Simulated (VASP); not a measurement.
# Driving VASP from ASE on CdGeAs2, part 2 of 4

Do ASE scripts that read CdGeAs2 from different structure formats give one answer, and do several routes find one equilibrium volume? All runs use PBEsol. Left out of this account: 1 further run (fields: a reference on another mesh). The start is a computed cell from the Materials Project.

VASP 6.6.1; PBEsol; plane waves and PAW (Cd, Ge_d, As).

So far. Step 2 (Total energy, forces and stress (PBEsol, through ASE)): The pressure is -0.77 GPa and the largest force 0.166 eV/Å, so the cell is not at a minimum at these settings.

### Step 3. A single point (PBEsol, through ASE)

System of this step: CdGeAs2. Symmetry: I-42d, No. 122, tetragonal system. The conventional cell has a = 5.978 Å, b = 5.978 Å, c = 11.329 Å, α = 90.00°, β = 90.00°, γ = 90.00°. Nearest to Cd lie 4 As at 2.65 Å. Nearest to Ge lie 4 As at 2.45 Å. Nearest to As lie 2 Ge at 2.45 Å and 2 Cd at 2.65 Å. Farther neighbours are not listed.

The single point through ASE, with the structure read from a CIF with its space group. The file expands to the conventional cell of 16 atoms, on a 5×5×3 mesh.

The input, run.py:

```python
import numpy as np
from ase.calculators.vasp import Vasp
from ase.io import read
from ase.dft.bandgap import bandgap

atoms = read('CdGeAs2.cif')

calc = Vasp(
    xc='pbesol',
    pp='PBE',
    prec='Accurate',
    encut=410,
    ediff=1e-06,
    nelm=100,
    ismear=-1,
    sigma=0.05,
    lreal=False,
    algo='Normal',
    nbands=89,
    lorbit=11,
    lwave=False,
    lcharg=False,
    kpar=8,
    isif=2,
    pp_version='64',
    setups={'Cd': '', 'Ge': '_d', 'As': ''},
    kpts=(5, 5, 3),
    gamma=True,
    txt='vasp.out',
)
atoms.calc = calc

print("energy (eV):", round(atoms.get_potential_energy(), 6))
print("Fermi level (eV):", round(calc.get_fermi_level(), 4))
print("forces (eV/A):")
print(np.round(atoms.get_forces(), 4))
print("stress (GPa, Voigt, tension positive):", np.round(atoms.get_stress() * 160.21766, 3))
gap, p1, p2 = bandgap(calc, direct=False)
print("gap on the mesh (eV):", round(gap, 4))
```

The input, CdGeAs2.cif:

```cif
data_CdGeAs2
_cell_length_a 5.97774913
_cell_length_b 5.97774913
_cell_length_c 11.32859336
_cell_angle_alpha 90.00000000
_cell_angle_beta 90.00000000
_cell_angle_gamma 90.00000000
_space_group_name_H-M_alt 'I-42d'
_space_group_name_Hall 'I -4 2bw'
_space_group_IT_number 122
loop_
_space_group_symop_operation_xyz
'x,y,z'
'y,-x,-z'
'-x,-y,z'
'-y,x,-z'
'x,-y+1/2,-z+1/4'
'y,x+1/2,z+1/4'
'-x,y+1/2,-z+1/4'
'-y,-x+1/2,z+1/4'
'x+1/2,y+1/2,z+1/2'
'y+1/2,-x+1/2,-z+1/2'
'-x+1/2,-y+1/2,z+1/2'
'-y+1/2,x+1/2,-z+1/2'
'x+1/2,-y,-z+3/4'
'y+1/2,x,z+3/4'
'-x+1/2,y,-z+3/4'
'-y+1/2,-x,z+3/4'
loop_
_atom_site_label
_atom_site_type_symbol
_atom_site_symmetry_multiplicity
_atom_site_Wyckoff_symbol
_atom_site_fract_x
_atom_site_fract_y
_atom_site_fract_z
_atom_site_occupancy
Cd1 Cd 4 b 0.5000000000 0.0000000000 0.2500000000 1
Ge1 Ge 4 a 0.0000000000 0.0000000000 0.0000000000 1
As1 As 8 d 0.2212175700 0.7500000000 0.1250000000 1
```

PAW data sets: Cd, Ge_d and As (PBE family, release 64).

The run is started by

```console
export ASE_VASP_COMMAND="mpirun -np 8 vasp_std"
python run.py
```

Output:

```text
energy (eV): -66.233044
Fermi level (eV): 2.8698
forces (eV/A):
[[-0.      0.     -0.    ]
 [-0.      0.     -0.    ]
 [-0.      0.     -0.    ]
 [-0.      0.     -0.    ]
 [-0.      0.     -0.    ]
 [-0.      0.     -0.    ]
 [-0.      0.     -0.    ]
 [-0.      0.     -0.    ]
 [ 0.1676  0.      0.    ]
 [-0.     -0.1676  0.    ]
 [-0.1676  0.      0.    ]
 [-0.      0.1676 -0.    ]
 [-0.      0.1676  0.    ]
 [-0.     -0.1676  0.    ]
 [ 0.1676  0.      0.    ]
 [-0.1676  0.      0.    ]]
stress (GPa, Voigt, tension positive): [ 0.771  0.771  0.735 -0.    -0.    -0.   ]
gap on the mesh (eV): 0.1948
```

The job ended after 1.7 min (8 MPI ranks of AMD EPYC 7R43, shared host; peak memory 3.8 GiB).

The INCAR that ASE wrote:

```
ENCUT = 410.000000
SIGMA = 0.050000
EDIFF = 1.00e-06
ALGO = Normal
GGA = PS
PREC = Accurate
ISIF = 2
ISMEAR = -1
KPAR = 8
LORBIT = 11
NBANDS = 89
NELM = 100
LCHARG = .FALSE.
LWAVE = .FALSE.
LREAL = .FALSE.
```

The KPOINTS that ASE wrote:

```
KPOINTS created by Atomic Simulation Environment
0
Gamma
5 5 3
0 0 0
```

vasp.out:

```text
[banner, memory and clock lines left out]
running    8 mpi-ranks, on    1 nodes
 distrk:  each k-point on    1 cores,    8 groups
 distr:  one band on    1 cores,    1 groups

 POSCAR found type information on POSCAR CdGeAs
 POSCAR found :  3 types and      16 ions
 [... a notice as in an earlier step ...]

 [... a notice as in an earlier step ...]

 LDA part: xc-table for (Slater+PW92), standard interpolation
 POSCAR, INCAR and KPOINTS ok, starting setup
 FFT: planning ... GRIDC
 FFT: planning ... GRID_SOFT
 FFT: planning ... GRID
 WAVECAR not read
 entering main loop
       N       E                     dE             d eps       ncg     rms          rms(c)
DAV:   1     0.152712416993E+04    0.15271E+04   -0.54051E+04  2992   0.231E+03
DAV:   2     0.215154027181E+03   -0.13120E+04   -0.12435E+04  2136   0.812E+02
DAV:   3    -0.463345656022E+02   -0.26149E+03   -0.25116E+03  2348   0.197E+02
DAV:   4    -0.675446043758E+02   -0.21210E+02   -0.20820E+02  2504   0.650E+01
DAV:   5    -0.682172119140E+02   -0.67261E+00   -0.66872E+00  2448   0.113E+01    0.118E+01
DAV:   6    -0.664500680182E+02    0.17671E+01   -0.37763E+00  2510   0.116E+01    0.929E+00
DAV:   7    -0.662557269738E+02    0.19434E+00   -0.16329E+00  2592   0.373E+00    0.380E+00
DAV:   8    -0.662363740350E+02    0.19353E-01   -0.19370E-01  2415   0.247E+00    0.780E-01
DAV:   9    -0.662352463974E+02    0.11276E-02   -0.29448E-02  2472   0.120E+00    0.181E-01
DAV:  10    -0.662344094136E+02    0.83698E-03   -0.35006E-03  2399   0.371E-01    0.818E-02
DAV:  11    -0.662346589433E+02   -0.24953E-03   -0.27010E-03  2456   0.203E-01    0.501E-02
DAV:  12    -0.662345492887E+02    0.10965E-03   -0.57477E-04  2319   0.125E-01    0.370E-02
DAV:  13    -0.662345629705E+02   -0.13682E-04   -0.30266E-05  2192   0.303E-02    0.174E-02
DAV:  14    -0.662345506573E+02    0.12313E-04   -0.30918E-05  2287   0.294E-02    0.482E-03
DAV:  15    -0.662345501997E+02    0.45763E-06   -0.94196E-06  2248   0.996E-03
   1 F= -.66234550E+02 E0= -.66233044E+02  d E =-.301313E-02
```

Parts of OUTCAR (step 3):

```text
  LATTYP: Found a simple tetragonal cell.
 ALAT       =     5.9777491300
 C/A-ratio  =     1.8951269305

 Found     12 irreducible k-points:

   k-points           NKPTS =     12   k-points in BZ     NKDIM =     12   number of bands    NBANDS=     89

   dimension x,y,z NGX =    40 NGY =   40 NGZ =   80
   dimension x,y,z NGXF=    80 NGYF=   80 NGZF=  160

   ENCUT  =  410.0 eV  30.13 Ry    5.49 a.u.   9.87  9.87 18.70*2*pi/ulx,y,z

   NELECT =     144.0000    total number of electrons

 E-fermi :   2.8698

 k-point     1 :       0.0000    0.0000    0.0000
  band No.  band energies     occupation
    ...
     69       1.8336      2.00000
     70       2.5452      1.99698
     71       2.6864      1.95027
     72       2.6864      1.95027
     73       2.9000      0.70772
     74       4.0730      0.00000
     75       4.1677      0.00000
     76       4.1677      0.00000
     77       4.3844      0.00000
     78       4.3844      0.00000
    ...

 k-point     2 :       0.2000    0.0000    0.0000
  band No.  band energies     occupation
    ...
     68       1.4009      2.00000
     69       1.4509      2.00000
     70       2.0292      2.00000
     71       2.3152      1.99997
     72       2.5589      1.99602
     73       4.0213      0.00000
     74       4.0576      0.00000
     75       4.5626      0.00000
     76       4.6131      0.00000
     77       4.7230      0.00000
    ...

  Total       -1.9485823     -1.9485823     -1.8577009      0.0000000      0.0000000      0.0000000
  in kB       -7.7121947     -7.7121947     -7.3524999      0.0000000      0.0000000      0.0000000
  external PRESSURE =      -7.5922964 kB  Pullay stress =       0.0000000 kB

  energy-cutoff  :      410.00
  volume of cell :      404.81
      direct lattice vectors                 reciprocal lattice vectors
     5.977749130  0.000000000  0.000000000     0.167287047  0.000000000  0.000000000
     0.000000000  5.977749130  0.000000000     0.000000000  0.167287047  0.000000000
     0.000000000  0.000000000 11.328593360     0.000000000  0.000000000  0.088272212

 POSITION                                       TOTAL-FORCE (eV/Angst)
 -----------------------------------------------------------------------------------
      2.98887      0.00000      2.83215        -0.000000      0.000000     -0.000000
      0.00000      2.98887      8.49645        -0.000000      0.000000     -0.000000
      2.98887      2.98887      0.00000        -0.000000      0.000000     -0.000000
      0.00000      0.00000      5.66430        -0.000000      0.000000     -0.000000
      0.00000      0.00000      0.00000        -0.000000      0.000000     -0.000000
      0.00000      2.98887      2.83215        -0.000000      0.000000     -0.000000
      2.98887      2.98887      5.66430        -0.000000      0.000000     -0.000000
      2.98887      0.00000      8.49645        -0.000000      0.000000     -0.000000
      1.32238      4.48331      1.41607         0.167587      0.000000      0.000000
      4.48331      4.65537      9.91252        -0.000000     -0.167587      0.000000
      4.65537      1.49444      1.41607        -0.167587      0.000000      0.000000
      1.49444      1.32238      9.91252        -0.000000      0.167587     -0.000000
      4.48331      4.31126      4.24822        -0.000000      0.167587      0.000000
      1.49444      1.66649      4.24822        -0.000000     -0.167587      0.000000
      4.31126      1.49444      7.08037         0.167587      0.000000      0.000000
      1.66649      4.48331      7.08037        -0.167587      0.000000      0.000000
 -----------------------------------------------------------------------------------
    total drift:                                0.000000      0.000000     -0.000000

  FREE ENERGIE OF THE ION-ELECTRON SYSTEM (eV)
  ---------------------------------------------------
  free  energy   TOTEN  =       -66.2345501997 eV

  energy  without entropy=      -66.2315370718  energy(sigma->0) =      -66.23304364

 total charge
# of ion       s       p       d       tot
------------------------------------------
    1        0.496   0.351   9.506  10.352
    2        0.496   0.351   9.506  10.352
    3        0.496   0.351   9.506  10.352
    4        0.496   0.351   9.506  10.352
    5        1.129   1.150  10.056  12.336
    6        1.129   1.150  10.056  12.336
    7        1.129   1.150  10.056  12.336
    8        1.129   1.150  10.056  12.336
    9        1.235   1.517   0.031   2.783
   10        1.235   1.517   0.031   2.783
   11        1.235   1.517   0.031   2.783
   12        1.235   1.517   0.031   2.783
   13        1.235   1.517   0.031   2.783
   14        1.235   1.517   0.031   2.783
   15        1.235   1.517   0.031   2.783
   16        1.235   1.517   0.031   2.783
--------------------------------------------------
tot         16.379  18.138  78.496 113.013

[... 2 parts as in an earlier step ...]

[... 7 further parts left out ...]
```

Numbers from this step:

| Property | Result |
| --- | --- |
| electrons | 144 |
| bands | 89 |
| irreducible k-points | 12 |
| free energy (TOTEN) | -66.2346 eV |
| energy at zero smearing | -66.2330 eV |
| Fermi energy | 2.870 eV |
| pressure | -0.7592 GPa |
| valence top at k | 0.2, 0, 0.3333 |
| gap on the k-mesh | 0.1948 eV |
| least direct gap on the k-mesh | 0.2136 eV |

Force by atom:

```
atom  x (eV/Å)  y (eV/Å)  z (eV/Å)   size
 Cd1     0.000     0.000     0.000  0.000
 Cd2     0.000     0.000     0.000  0.000
 Cd3     0.000     0.000     0.000  0.000
 Cd4     0.000     0.000     0.000  0.000
 Ge5     0.000     0.000     0.000  0.000
 Ge6     0.000     0.000     0.000  0.000
 Ge7     0.000     0.000     0.000  0.000
 Ge8     0.000     0.000     0.000  0.000
 As9     0.168     0.000     0.000  0.168
As10     0.000    -0.168     0.000  0.168
As11    -0.168     0.000     0.000  0.168
As12     0.000     0.168     0.000  0.168
As13     0.000     0.168     0.000  0.168
As14     0.000    -0.168     0.000  0.168
As15     0.168     0.000     0.000  0.168
As16    -0.168     0.000     0.000  0.168
```

The energy lies +0.11 meV an atom from the first script, since this cell and mesh sample the zone at other points.

(Continued in part 3 of 4.)

[Lines on the potential files, build, host, timing and source positions are cut from VASP's logs without a mark.]

[Logs are printed without paths, hosts, clocks, repeated set-up lines and the standing remarks that a program may print on its own settings, such as how far it seeks lower states.]

[Hosts, paths, dates, database ids (printed as entryN), source tags and the programs' standing remarks are cut or masked in the printed files.]

[A measured line is paired with the nearest computed mode of its activity, which favours agreement.]

[In band tables of VASP the shares of atoms and orbitals are scaled to a sum of 1 inside the atoms' spheres.]
